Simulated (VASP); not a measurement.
**YSb: single point with PBE**

The system is YSb.

```
Sb Y
1.0
     0.00000    3.09500    3.09500
     3.09500    0.00000    3.09500
     3.09500    3.09500    0.00000
Sb Y
1 1
Cartesian
  0.0000 0.0000 0.0000
  3.0950 3.0950 3.0950
```

| Item | Value |
| --- | --- |
| Program | VASP 6.6.1 |
| Task | single point |
| Functional | PBE |
| Potentials or basis | VASP PAW PBE potentials, release 64 (Sb, Y_sv) |
| Cutoff | 520 eV |
| k mesh | 8 × 8 × 8 |
| Occupations | gaussian, width 0.016 eV |
| Spin | no spin polarisation |
| Further INCAR settings | ALGO = Normal; EDIFF = 1e-06 |

```yaml
Pressure: 0.5 GPa
Band_gap_on_the_k_mesh: none (metal or under the smearing width)
```

Levels at points of the mesh, in eV from the Fermi level:
```
           k point  band 4  band 5  band 6  band 7  band 8  band 9  band 10  band 11  band 12
(0.00, 0.00, 0.00)  -22.84   -9.81    0.76    0.76    0.76    1.12     1.12     1.12     1.70
(0.50, 0.00, 0.00)  -22.85   -8.35   -4.16   -1.75   -1.75    2.91     2.91     3.16     3.39
(0.50, 0.50, 0.00)  -22.87   -8.65   -2.87   -0.71   -0.71   -0.42     2.52     2.91     3.57
```

It took 33 s on 1 thread of Intel(R) Xeon(R) Platinum 8375C CPU @ 2.90GHz (Ice Lake) (shared host), peak memory 0.22 GiB.

Spin-orbit coupling is left out, which matters for the levels of Sb.
